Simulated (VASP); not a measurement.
Write the native input for VASP 6.6.1 that does the following.

```yaml
Task: single point
Functional: PBEsol
Potentials_or_basis: VASP PAW PBE potentials, release 64 (Pd, Nb_sv)
Cutoff: 520 eV
k_mesh: 10 × 10 × 10
Occupations: fermi-dirac, width 0.05 eV
Spin: no spin polarisation
Dipole_correction: no
Further_INCAR_settings: ALGO = Fast; EDIFF = 1e-07; NBANDS = 25
```

The structure of Nb2Pd lies in POSCAR:

```
Nb2Pd
1.0
    0.0000000000      2.1309875238      6.4940433818
    1.8059379464      0.0000000000      6.4940433818
    1.8059379464      2.1309875238      0.0000000000
Pd Nb
1 2
Direct
    0.0000000000      0.0000000000      0.0000000000
    0.6623265800      0.6623265800      0.3376734200
    0.3376734200      0.3376734200      0.6623265800
```

One way to write it, as run:

INCAR

```
PREC = Accurate ; ENCUT = 520
EDIFF = 1E-7 ; ISMEAR = -1
SIGMA = 0.05 ; LREAL = F
LASPH = T ; NELM = 80
ALGO = Fast ; ISIF = 2
LWAVE = F ; LCHARG = F
GGA = PS ; NBANDS = 25
```

KPOINTS

```
Automatic mesh
0
Gamma
  10 10 10
```

Potentials or basis: VASP PAW PBE potentials, release 64 (Pd, Nb_sv).

Command:

```sh
$ cat potpaw_PBE.64/Pd/POTCAR potpaw_PBE.64/Nb_sv/POTCAR > POTCAR
$ mpirun -np 1 vasp_std > vasp.out
```

Results of the run:

```json
{"Pressure": "-3.4 GPa", "Largest force": "0.031 eV/Å", "Band gap on the k mesh": "zero (bands 18 and 19 overlap by 1.83 eV)"}
```

Caveat: the cell stands under tension; the PAW data sets were made with another functional, which shifts forces and pressure a little.

Wall time 32 min on 1 thread of Intel(R) Xeon(R) Platinum 8488C (Sapphire Rapids), on a shared host, peak memory 0.4 GiB.
